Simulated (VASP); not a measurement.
# BaLi2Mg2Si2 (R-3m) in VASP: single point with r2SCAN

Aim: the single point of BaLi2Mg2Si2 with r2SCAN.

All numbers are computed with VASP 6.6.1; they aren't measurements. Logs are shortened: lines on timing, memory, paths and dates and some standing lists are left out, and cuts for length are marked.

## Step 1: The cell of the first run

It takes space group R-3m (No. 166, trigonal). The conventional cell has a = 4.598 Å, b = 4.598 Å, c = 26.169 Å, α = 90.00°, β = 90.00°, γ = 120.00°. Within 4.7 Å of Ba (site symmetry -3m) lie 2 Mg at 3.55 Å and 6 Si at 3.57 Å and 6 Li at 3.66 Å and 6 Ba at 4.60 Å. Within 3.8 Å of Mg (site symmetry 3m) lie 4 Si at 2.79 to 2.90 Å and 6 Li at 2.85 to 3.76 Å and 3 Mg at 3.11 Å and 1 Ba at 3.55 Å. Li (site symmetry 3m) has 3 Si at 2.66 Å and 3 Mg at 2.85 Å within 3.5 Å. Si (site symmetry 3m) has 3 Li at 2.66 Å and 4 Mg at 2.79 to 2.90 Å and 3 Ba at 3.57 Å within 3.6 Å.

## Step 2: Single point, r2SCAN

The input, POSCAR:

```
BaLi2Mg2Si2
1.0
    2.2992500000      3.9824140000      0.0000000000
   -2.2992500000      3.9824140000      0.0000000000
   -2.2992500000      1.3274680000      8.7228870000
Ba Mg Li Si
1 2 2 2
Direct
    0.0000000000      0.0000000000      0.0000000000
    0.8643900000      0.2712200000      0.5931700000
    0.1356100000      0.7287800000      0.4068300000
    0.4294100000      0.1411800000      0.2882300000
    0.5705900000      0.8588200000      0.7117700000
    0.7579000000      0.4842000000      0.2737000000
    0.2421000000      0.5158000000      0.7263000000
```

The input, INCAR.step1:

```
ALGO = Normal ; EDIFF = 1E-4
ENCUT = 520 ; GGA = PE
ISMEAR = -1 ; LASPH = T
LCHARG = F ; LREAL = F
LWAVE = T ; NBANDS = 23
NELM = 60 ; PREC = Accurate
SIGMA = 0.1
```

The input, INCAR.step2:

```
ALGO = Normal ; EDIFF = 1E-6
ENCUT = 520 ; ISIF = 2
ISMEAR = -1 ; ISTART = 1
LASPH = T ; LCHARG = F
LMIXTAU = T ; LREAL = F
LWAVE = F ; METAGGA = R2SCAN
NBANDS = 23 ; NELM = 60
PREC = Accurate ; SIGMA = 0.1
```

The input, KPOINTS:

```
k-points
0
Gamma
  8 8 8
```

Potentials or basis: VASP PAW PBE potentials, release 64 (Ba_sv, Mg, Li_sv, Si).

On the command line:

```
> cat potpaw_PBE.64/Ba_sv/POTCAR potpaw_PBE.64/Mg/POTCAR potpaw_PBE.64/Li_sv/POTCAR potpaw_PBE.64/Si/POTCAR > POTCAR
> cp INCAR.step1 INCAR
> mpirun -np 1 vasp_std > vasp.out
> cp INCAR.step2 INCAR
> mpirun -np 1 vasp_std > vasp.out
```

OUTCAR:

```text
EDIFF = 1E-6
   ENCUT = 520
   ISIF = 2
   ISMEAR = -1
   ISTART = 1
   LASPH = T
   LREAL = F
   METAGGA = R2SCAN
   NELM = 60
   PREC = Accurate

 ion  position               nearest neighbor table
   1  0.000  0.000  0.000-   2 3.55   3 3.55   7 3.57   6 3.57   6 3.57   7 3.57   6 3.57   7 3.57
                             4 3.66   5 3.66   4 3.66   5 3.66   5 3.66   4 3.66
   2  0.864  0.271  0.593-   6 2.79   5 2.85   5 2.85   5 2.85   7 2.90   7 2.90   7 2.90   3 3.11
                             3 3.11   3 3.11   1 3.55
   3  0.136  0.729  0.407-   7 2.79   4 2.85   4 2.85   4 2.85   6 2.90   6 2.90   6 2.90   2 3.11
                             2 3.11   2 3.11   1 3.55
   4  0.429  0.141  0.288-   6 2.66   6 2.66   6 2.66   3 2.85   3 2.85   3 2.85   1 3.66   1 3.66
                             1 3.66
   5  0.571  0.859  0.712-   7 2.66   7 2.66   7 2.66   2 2.85   2 2.85   2 2.85   1 3.66   1 3.66
                             1 3.66
   6  0.758  0.484  0.274-   4 2.66   4 2.66   4 2.66   2 2.79   3 2.90   3 2.90   3 2.90   1 3.57
                             1 3.57   1 3.57
   7  0.242  0.516  0.726-   5 2.66   5 2.66   5 2.66   3 2.79   2 2.90   2 2.90   2 2.90   1 3.57
                             1 3.57   1 3.57

  LATTYP: Found a trigonal (rhomboedric) cell.
 ALAT       =     9.1179756234
 COS(alpha) =     0.8728238913

  Lattice vectors:

 A1 = (   2.2992500000,   1.3274680000,   8.7228870000)
 A2 = (  -2.2992500000,   1.3274680000,   8.7228870000)
 A3 = (   0.0000000000,  -2.6549460000,   8.7228870000)

Analysis of symmetry for initial positions (statically):
=====================================================================
 Subroutine PRICEL returns:
 Original cell was already a primitive cell.

 Routine SETGRP: Setting up the symmetry group for a
 trigonal (rhombohedral) supercell.

 Subroutine GETGRP returns: Found 12 space group operations
 (whereof 12 operations were pure point group operations)
 out of a pool of 12 trial point group operations.

The static configuration has the point symmetry D_3d.

Analysis of symmetry for dynamics (positions and initial velocities):
=====================================================================
 Subroutine PRICEL returns:
 Original cell was already a primitive cell.

 Routine SETGRP: Setting up the symmetry group for a
 trigonal (rhombohedral) supercell.

 Subroutine GETGRP returns: Found 12 space group operations
 (whereof 12 operations were pure point group operations)
 out of a pool of 12 trial point group operations.

The dynamic configuration has the point symmetry D_3d.

 Subroutine INISYM returns: Found 12 space group operations
 (whereof 12 operations are pure point group operations),
 and found     1 'primitive' translations

----------------------------------------------------------------------------------------

                                     Primitive cell

  volume of cell :     159.7434

  direct lattice vectors                    reciprocal lattice vectors
     2.299250000  3.982414000  0.000000000     0.217462216  0.125551989  0.038213696
    -2.299250000  3.982414000  0.000000000    -0.217462216  0.125551989 -0.076427248
    -2.299250000  1.327468000  8.722887000     0.000000000  0.000000000  0.114640944

  length of vectors
     4.598496692  4.598496692  9.117975623     0.253994890  0.262477126  0.114640944

  position of ions in fractional coordinates (direct lattice)
     0.000000000  0.000000000  0.000000000
     0.864390000  0.271220000  0.593170000
     0.135610000  0.728780000  0.406830000
     0.429410000  0.141180000  0.288230000
     0.570590000  0.858820000  0.711770000
     0.757900000  0.484200000  0.273700000
     0.242100000  0.515800000  0.726300000

  ion indices of the primitive-cell ions
   primitive index   ion index
                 1           1
                 2           2
                 3           3
                 4           4
                 5           5
                 6           6
                 7           7

----------------------------------------------------------------------------------------

 KPOINTS: k-points

Automatic generation of k-mesh.
 Grid dimensions read from file:
 generate k-points for:    8    8    8

 Generating k-lattice:

  Cartesian coordinates                     Fractional coordinates (reciprocal lattice)
     0.027182777  0.015693999  0.004776712     0.125000000  0.000000000 -0.000000000
    -0.027182777  0.015693999 -0.009553406     0.000000000  0.125000000  0.000000000
     0.000000000  0.000000000  0.014330118     0.000000000  0.000000000  0.125000000

  Length of vectors
     0.031749361  0.032809641  0.014330118

  Shift w.r.t. Gamma in fractional coordinates (k-lattice)
     0.000000000  0.000000000  0.000000000

 Subroutine IBZKPT returns following result:
 ===========================================

 Found     65 irreducible k-points:

 Following reciprocal coordinates:
            Coordinates               Weight
  0.000000  0.000000  0.000000      1.000000
  0.125000  0.000000 -0.000000      6.000000
  0.250000  0.000000 -0.000000      6.000000
  0.375000  0.000000 -0.000000      6.000000
  0.500000  0.000000 -0.000000      3.000000
  0.000000  0.125000  0.000000      6.000000
[... 16 lines left out ...]
  0.125000  0.000000  0.125000      6.000000
  0.250000  0.000000  0.125000      6.000000
 [... further k-points ...]
   k-points           NKPTS =     65   k-points in BZ     NKDIM =     65   number of bands    NBANDS=     23
   number of dos      NEDOS =    301   number of ions     NIONS =      7
   total plane-waves  NPLWV =  90720
   dimension x,y,z NGX =    36 NGY =   36 NGZ =   70
   dimension x,y,z NGXF=    72 NGYF=   72 NGZF=  140
   ions per type =               1   2   2   2
   NGX,Y,Z   is equivalent  to a cutoff of  13.01, 13.01, 12.76 a.u.
   NGXF,Y,Z  is equivalent  to a cutoff of  26.03, 26.03, 25.53 a.u.
 SYSTEM =  unknown system
   PREC   = accura    normal or accurate (medium, high low for compatibility)
   ISTART =      1    job   : 0-new  1-cont  2-samecut
   ICHARG =      0    charge: 1-file 2-atom 10-const
   ISPIN  =      1    spin polarized calculation?
   LNONCOLLINEAR =      F non collinear calculations
   LSORBIT =      F    spin-orbit coupling
   LASPH  =      T    aspherical Exc in radial PAW
   ENCUT  =  520.0 eV  38.22 Ry    6.18 a.u.   8.55  8.55 16.95*2*pi/ulx,y,z
   NELM   =     60;   NELMIN=  2; NELMDL=  0     # of ELM steps
   EDIFF  = 0.1E-05   stopping-criterion for ELM
   LREAL  =      F    real-space projection
   EDIFFG = 0.1E-04   stopping-criterion for IOM
   NSW    =      0    number of steps for IOM
   IBRION =     -1    ionic relax: 0-MD 1-quasi-New 2-CG
   NFREE  =      0    steps in history (QN), initial steepest desc. (CG)
   ISIF   =      2    stress and relaxation
   ISYM   =      2    0-nonsym 1-usesym 2-fastsym
   POTIM  = 0.5000    time-step for ionic-motion
   TEBEG  =    0.0;   TEEND  =   0.0 temperature during run
   PSTRESS=    0.0 pullay stress
   NELECT =      28.0000    total number of electrons
   NUPDOWN=      -1.0000    fix difference up-down
   EMIN   =  10.00;   EMAX   =-10.00  energy-range for DOS
   EFERMI =   0.00;   METHOD = LEGACY
   ISMEAR =    -1;   SIGMA  =   0.10  broadening in eV -4-tet -1-fermi 0-gaus
   EFERMI_NEDOS =   21; number of points for ismear=-14 and -15
   IALGO  =     38    algorithm
   IMIX   =      4    mixing-type and parameters
     AMIX     =   0.40;   BMIX     =  1.00
     AMIX_MAG =   1.60;   BMIX_MAG =  1.00
  volume/ion in A,a.u.               =      22.82       154.00
  Fermi-wavevector in a.u.,A,eV,Ry     =   0.916192  1.731352 11.420840  0.839408
  Thomas-Fermi vector in A             =   2.041020
   LORBIT       =      0    0 simple, 1 ext, 2 COOP (PROOUT), +10 PAW based schemes
   METAGGA = R2SCAN    functional components
   LHFCALC =     F    Hartree Fock is set to
   AEXX    =    0.0000 exact exchange contribution
   IVDW    =     0    specifies the selected vdW correction
   LEPSILON=     F    determine dielectric tensor
   LRPA    =     F    only Hartree local field effects (RPA)
 non-spin polarized calculation
  energy-cutoff  :      520.00
  volume of cell :      159.74
 maximum number of plane-waves:      4346
 NGX is ok and might be reduce to    36
   NGX = 17   NGY = 17   NGZ = 33

 number of electron      27.9999999 magnetization

 Free energy of the ion-electron system (eV)
  ---------------------------------------------------
  ext. energy  EPLUGINS =         0.00000000
  ---------------------------------------------------
  free energy    TOTEN  =       -59.61610157 eV

  energy without entropy =      -59.59526730  energy(sigma->0) =      -59.60568444

 E-fermi :   3.2107     XC(G=0):  -9.0086

 val. band max:        3.1512669706   @ k =   0.0000   0.5000   0.0000
 cond. band min:       3.2247345861   @ k =   0.0000   0.0000   0.1250
 fundamental gap:      0.0734676155
 Fermi energy:         3.2107459661

 k-point     1 :       0.0000    0.0000    0.0000
  band No.  band energies     occupation
      1     -44.4770      2.00000
      2     -44.4767      2.00000
      3     -25.9229      2.00000
      4     -10.8140      2.00000
      5     -10.6241      2.00000
      6     -10.6241      2.00000
[... 15 lines left out ...]
     22       6.4762      0.00000
     23       6.4763      0.00000

 k-point     2 :       0.1250    0.0000   -0.0000
  band No.  band energies     occupation
      1     -44.4770      2.00000
      2     -44.4767      2.00000
      3     -25.9199      2.00000
      4     -10.8013      2.00000
      5     -10.6730      2.00000
      6     -10.6346      2.00000
[... 15 lines left out ...]
     22       6.8411      0.00000
     23       7.2698      0.00000
[... 544 lines left out ...]
     22       6.6363      0.00000
     23       7.5704      0.00000

 k-point    24 :       0.2500    0.0000    0.1250
  band No.  band energies     occupation
      1     -44.4770      2.00000
      2     -44.4767      2.00000
      3     -25.9126      2.00000
      4     -10.7886      2.00000
      5     -10.7694      2.00000
      6     -10.6598      2.00000
[... 15 lines left out ...]
     22       7.4406      0.00000
     23       7.6515      0.00000

 [... further k-points ...]

------------------------ aborting loop because EDIFF is reached ----------------------------------------

  FORCE on cell =-STRESS in cart. coord.  units (eV):
  Direction    XX          YY          ZZ          XY          YZ          ZX
  --------------------------------------------------------------------------------------
  -------------------------------------------------------------------------------------
  Total       -0.9305487     -0.9305469     -0.2695631      0.0000000      0.0000001      0.0000000
  in kB       -9.3331196     -9.3331017     -2.7036353      0.0000000      0.0000010      0.0000000
  external PRESSURE =      -7.1232856 kB  Pullay stress =       0.0000000 kB

 VOLUME and BASIS-vectors are now :
 -----------------------------------------------------------------------------
  energy-cutoff  :      520.00
  volume of cell :      159.74
      direct lattice vectors                 reciprocal lattice vectors
     2.299250000  3.982414000  0.000000000     0.217462216  0.125551989  0.038213696
    -2.299250000  3.982414000  0.000000000    -0.217462216  0.125551989 -0.076427248
    -2.299250000  1.327468000  8.722887000     0.000000000  0.000000000  0.114640944

 POSITION                                       TOTAL-FORCE (eV/Angst)
 -----------------------------------------------------------------------------------
      0.00000      0.00000      0.00000         0.000000      0.000000      0.000000
      0.00000      5.30988      5.17415        -0.000000      0.000000     -0.052010
     -2.29925      3.98241      3.54873         0.000000     -0.000000      0.052010
      0.00000      2.65494      2.51420        -0.000000     -0.000000      0.027631
     -2.29925      6.63735      6.20869         0.000000      0.000000     -0.027631
      0.00000      5.30988      2.38745         0.000000     -0.000000      0.152787
     -2.29925      3.98241      6.33543        -0.000000      0.000000     -0.152787
 -----------------------------------------------------------------------------------
    total drift:                                0.000000      0.000000      0.000000

  FREE ENERGIE OF THE ION-ELECTRON SYSTEM (eV)
  ---------------------------------------------------
  free  energy   TOTEN  =       -59.6161015718 eV

  energy  without entropy=      -59.5952672992  energy(sigma->0) =      -59.60568444
```

Wall time 9.6 min (1 thread of Intel Xeon 6975P-C (Granite Rapids), shared host); peak memory 0.51 GiB.

What came out:

```yaml
Free_energy: -59.6161 eV
Largest_force: 0.153 eV/Å
Band_gap_on_the_k_mesh: zero (bands 14 and 15 overlap by 0.11 eV)
```

Forces on the atoms (eV/Å):
```
Ba   0.000  0.000  0.000
Mg   0.000  0.000 -0.052
Mg   0.000  0.000  0.052
Li   0.000  0.000  0.028
Li   0.000  0.000 -0.028
Si   0.000  0.000  0.153
Si   0.000  0.000 -0.153
```

Caveat: the cutoff is under 1.25 times the usual one of these potentials, so pressure, stress and relaxed cells hold a basis-set (Pulay) error; the PAW data sets were made with another functional, which shifts forces and pressure a little; spin-orbit coupling is left out, which moves the levels of the heavy elements.
